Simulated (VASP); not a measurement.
MnB: equation of state with PBE

The system is MnB.

```
Mn B
1.0
     5.56318    0.00000    0.00000
     0.00000    2.97685    0.00000
     0.00000    0.00000    4.14724
Mn B
4 4
Direct
  0.82412 0.75000 0.87917
  0.67588 0.25000 0.37917
  0.32412 0.75000 0.62083
  0.17588 0.25000 0.12083
  0.96590 0.75000 0.38720
  0.53410 0.25000 0.88720
  0.46590 0.75000 0.11280
  0.03410 0.25000 0.61280
```

* Program: VASP 6.6.1
* Task: equation of state
* Functional: PBE
* Potentials or basis: VASP PAW PBE potentials, release 64 (Mn_pv, B)
* Cutoff: 520 eV
* k mesh: 5 × 9 × 7
* Occupations: fermi-dirac, width 0.05 eV
* Spin: collinear spin, ferromagnetic start
* Starting moments: [4.0, 4.0, 4.0, 4.0, 0.0, 0.0, 0.0, 0.0] μB
* Further INCAR settings: ALGO = Normal; EDIFF = 1e-07; NBANDS = 46

The equilibrium volume is 8.36 Å³/atom, the bulk modulus at fixed shape and positions is 260 GPa and the pressure derivative of the bulk modulus is 3.6.

Energy against volume, from the lowest point:
```tsv
volume (Å³/atom)	energy (meV/atom)
8.070	8.28
8.242	1.09
8.413	0.00
8.585	4.45
8.757	13.96
8.929	28.09
9.100	46.39
```

All runs of the series together: 36 min on 1 thread of Intel(R) Xeon(R) Platinum 8259CL CPU @ 2.50GHz (Skylake/Cascade Lake), on a shared host.

Caveat: the cell was scaled at fixed shape and fractional positions, which overstates the stiffness of a crystal with free parameters, most of all of layers and chains.
